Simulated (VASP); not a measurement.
**GW on CsSnBr3**

Aim: the quasiparticle gap of CsSnBr3, and what it costs to get it. The cell has space group Pm-3m, a computed entry that need not be the common form of this compound. The start is a computed cell from the Materials Project.

Program: VASP 6.6.1. Level of theory: PBE; plane waves and PAW (Cs_sv_GW, Sn_d_GW, Br_GW), in the first sound run; inputs show where later runs differ. Results are calculated unless marked as measured.

## Step 1: The starting structure

The structure is cubic, space group Pm-3m (No. 221). Conventional cell: a = 5.839 Å, b = 5.839 Å, c = 5.839 Å, α = 90.00°, β = 90.00°, γ = 90.00°. Nearest to Cs lie 12 Br at 4.13 Å. Nearest to Sn lie 6 Br at 2.92 Å. Br has 2 Sn at 2.92 Å and 4 Cs at 4.13 Å nearest. Farther neighbours and most contacts between anions are not listed.

## Step 2: Empty bands, functional PBE

ALGO = Exact makes the empty bands from the converged ground state in one step. LOPTICS writes the k-derivatives of the orbitals (WAVEDER), which give the long-wavelength limit of the screening.

Input file INCAR:

```
SYSTEM = CsSnBr3
PREC = Accurate
ENCUT = 300
ISMEAR = 0
SIGMA = 0.01
LREAL = .FALSE.
GGA = PE
NBANDS = 752
ALGO = Exact
NELM = 1
LWAVE = .TRUE.
LCHARG = .FALSE.
LOPTICS = .TRUE.
NEDOS = 1000
CSHIFT = 0.1
```

Input file POSCAR:

```
CsSnBr3
1.0
    5.8390056100      0.0000000000      0.0000000000
    0.0000000000      5.8390056100      0.0000000000
    0.0000000000      0.0000000000      5.8390056100
Cs Sn Br
1 1 3
Direct
    0.0000000000      0.0000000000      0.0000000000
    0.5000000000      0.5000000000      0.5000000000
    0.5000000000      0.0000000000      0.5000000000
    0.5000000000      0.5000000000      0.0000000000
    0.0000000000      0.5000000000      0.5000000000
```

Input file KPOINTS:

```
Automatic mesh
0
Gamma
4 4 4
0 0 0
```

The projector-augmented-wave data sets are Cs_sv_GW, Sn_d_GW and Br_GW (PBE family, release 64).

Command:

```sh
$ mpirun -np 8 vasp_std
```

What it wrote:

```text
[banner, memory and clock lines left out]
running    8 mpi-ranks, on    1 nodes
 distrk:  each k-point on    8 cores,    1 groups
 distr:  one band on    1 cores,    8 groups

 POSCAR found type information on POSCAR CsSnBr
 POSCAR found :  3 types and       5 ions
|                                                                             |
|           W    W    AA    RRRRR   N    N  II  N    N   GGGG   !!!           |
|           W    W   A  A   R    R  NN   N  II  NN   N  G    G  !!!           |
|           W    W  A    A  R    R  N N  N  II  N N  N  G       !!!           |
|           W WW W  AAAAAA  RRRRR   N  N N  II  N  N N  G  GGG   !            |
|           WW  WW  A    A  R   R   N   NN  II  N   NN  G    G                |
|           W    W  A    A  R    R  N    N  II  N    N   GGGG   !!!           |
|                                                                             |
|     For optimal performance we recommend to set                             |
|       NCORE = 2 up to number-of-cores-per-socket                            |
|     NCORE specifies how many cores store one orbital (NPAR=cpu/NCORE).      |
|     This setting can greatly improve the performance of VASP for DFT.       |
|     The default, NCORE=1 might be grossly inefficient on modern             |
|     multi-core architectures or massively parallel machines. Do your        |
|     Unfortunately you need to use the default for GW and RPA                |
|     calculations (for HF NCORE is supported but not extensively tested      |
|     yet).                                                                   |
|                                                                             |

 LDA part: xc-table for (Slater+PW92), standard interpolation
 found WAVECAR, reading the header
  number of bands has changed, file:    28 present:   752
  trying to continue reading WAVECAR, but it might fail
 POSCAR, INCAR and KPOINTS ok, starting setup
 FFT: planning ... GRIDC
 FFT: planning ... GRID_SOFT
 FFT: planning ... GRID
 reading WAVECAR
 random initialization beyond band           28
 the WAVECAR file was read successfully
 initial charge from wavefunction
 entering main loop
       N       E                     dE             d eps       ncg     rms          rms(c)
DIA:   1    -0.174359513560E+02   -0.17436E+02    0.00000E+00     0   0.000E+00
   1 F= -.17435951E+02 E0= -.17435951E+02  d E =-.953465E-23
 writing wavefunctions
 optical routines
 imaginary and real dielectric function
 recalculating local potential from charge density
 direction            1
 direction            2
 direction            3
```

The job ended after 26 s (8 MPI ranks of Intel Xeon 6975P-C (Granite Rapids), shared host; peak memory 2.8 GiB; 3.3 min of CPU time).

Lines that name or quote the potential files are left out of all logs, and their timing lines are given in words.

OUTCAR, selected parts (step 2):

```text
ion  position               nearest neighbor table
   1  0.000  0.000  0.000-
   2  0.500  0.500  0.500-   3 2.92   4 2.92   5 2.92   4 2.92   3 2.92   5 2.92
   3  0.500  0.000  0.500-   2 2.92   2 2.92
   4  0.500  0.500  0.000-   2 2.92   2 2.92
   5  0.000  0.500  0.500-   2 2.92   2 2.92

  LATTYP: Found a simple cubic cell.
 ALAT       =     5.8390056100

 Subroutine GETGRP returns: Found 48 space group operations
 (whereof 48 operations were pure point group operations)

The static configuration has the point symmetry O_h .

 Found     10 irreducible k-points:

   k-points           NKPTS =     10   k-points in BZ     NKDIM =     10   number of bands    NBANDS=    752

   dimension x,y,z NGX =    36 NGY =   36 NGZ =   36
   dimension x,y,z NGXF=    72 NGYF=   72 NGZF=   72

   ENCUT  =  300.0 eV  22.05 Ry    4.70 a.u.   8.25  8.25  8.25*2*pi/ulx,y,z

   NELECT =      44.0000    total number of electrons

 k-points in reciprocal lattice and weights: Automatic mesh
   0.00000000  0.00000000  0.00000000       0.016
   0.25000000  0.00000000  0.00000000       0.094
   0.50000000  0.00000000  0.00000000       0.047
   0.25000000  0.25000000  0.00000000       0.188
   0.50000000  0.25000000  0.00000000       0.188
   0.50000000  0.50000000  0.00000000       0.047
   0.25000000  0.25000000  0.25000000       0.125
   0.50000000  0.25000000  0.25000000       0.188
   0.50000000  0.50000000  0.25000000       0.094
   0.50000000  0.50000000  0.50000000       0.016

 average (electrostatic) potential at core
       1 -72.1159       2 -79.3613       3 -63.9564       4 -63.9564       5 -63.9564

 E-fermi :   2.2201

 k-point     1 :       0.0000    0.0000    0.0000
  band No.  band energies     occupation
    ...
     18      -0.8356      2.00000
     19      -0.8356      2.00000
     20      -0.7056      2.00000
     21      -0.7056      2.00000
     22      -0.7056      2.00000
     23       4.4032      0.00000
     24       5.4480      0.00000
     25       5.4480      0.00000
     26       6.0986      0.00000
     27       6.0986      0.00000
    ...

 k-point     2 :       0.2500    0.0000    0.0000
  band No.  band energies     occupation
    ...
     18      -0.9153      2.00000
     19      -0.9043      2.00000
     20      -0.7715      2.00000
     21      -0.7715      2.00000
     22      -0.6018      2.00000
     23       4.9730      0.00000
     24       5.3725      0.00000
     25       5.8349      0.00000
     26       5.9016      0.00000
     27       6.3198      0.00000
    ...

 k-point     3 :       0.5000    0.0000    0.0000
  band No.  band energies     occupation
    ...
     18      -1.0105      2.00000
     19      -0.9696      2.00000
     20      -0.8220      2.00000
     21      -0.8220      2.00000
     22       0.1688      2.00000
     23       3.6345      0.00000
     24       5.8404      0.00000
     25       6.4652      0.00000
     26       6.4919      0.00000
     27       6.4983      0.00000
    ...

  Total        0.7262114      0.7262114      0.7262114     -0.0000000     -0.0000000      0.0000000
  in kB        5.8446295      5.8446295      5.8446295     -0.0000000     -0.0000000      0.0000000
  external PRESSURE =       5.8446295 kB  Pullay stress =       0.0000000 kB

  energy-cutoff  :      300.00
  volume of cell :      199.07
      direct lattice vectors                 reciprocal lattice vectors
     5.839005610  0.000000000  0.000000000     0.171262038  0.000000000  0.000000000
     0.000000000  5.839005610  0.000000000     0.000000000  0.171262038  0.000000000
     0.000000000  0.000000000  5.839005610     0.000000000  0.000000000  0.171262038

 POSITION                                       TOTAL-FORCE (eV/Angst)
 -----------------------------------------------------------------------------------
      0.00000      0.00000      0.00000         0.000000      0.000000      0.000000
      2.91950      2.91950      2.91950         0.000000      0.000000      0.000000
      2.91950      0.00000      2.91950         0.000000      0.000000      0.000000
      2.91950      2.91950      0.00000         0.000000      0.000000      0.000000
      0.00000      2.91950      2.91950         0.000000      0.000000      0.000000
 -----------------------------------------------------------------------------------
    total drift:                                0.000000      0.000000      0.000000

  FREE ENERGIE OF THE ION-ELECTRON SYSTEM (eV)
  ---------------------------------------------------
  free  energy   TOTEN  =       -17.4359513560 eV

  energy  without entropy=      -17.4359513560  energy(sigma->0) =      -17.43595136

 plasma frequency squared (from intraband transitions) (eV^2)
  --------------------------------------------------------------------------------------
       0.000      -0.000      -0.000
       0.000       0.000       0.000
      -0.000      -0.000       0.000

[... 3 further parts left out ...]
```

The gap is read on the k-mesh alone, so it is an upper bound where the band edges lie off the mesh.

Numbers from this step:

```yaml
gap_on_the_k_mesh: 0.4975 eV
least_direct_gap_on_the_k_mesh: 0.4975 eV
```

WAVECAR now holds 752 bands for 44 electrons. Its independent-particle dielectric tensor has xx, yy, zz = 23.3, 23.3, 23.3 on this mesh, which isn't tested for convergence in mesh or bands and lacks local fields.

[end of part 1 of 4]

[Lines on the potential files, build, host, timing and source positions are cut from VASP's logs without a mark.]

[Logs are printed without paths, hosts, clocks, repeated set-up lines and the standing remarks that a program may print on its own settings, such as how far it seeks lower states.]

[Hosts, paths, dates, database ids (printed as entryN), source tags and the programs' standing remarks are cut or masked in the printed files.]

[Pressures printed for these runs are not shown converged in the cutoff: they can be off by several GPa and have the wrong sign.]

[In band tables of VASP the shares of atoms and orbitals are scaled to a sum of 1 inside the atoms' spheres.]
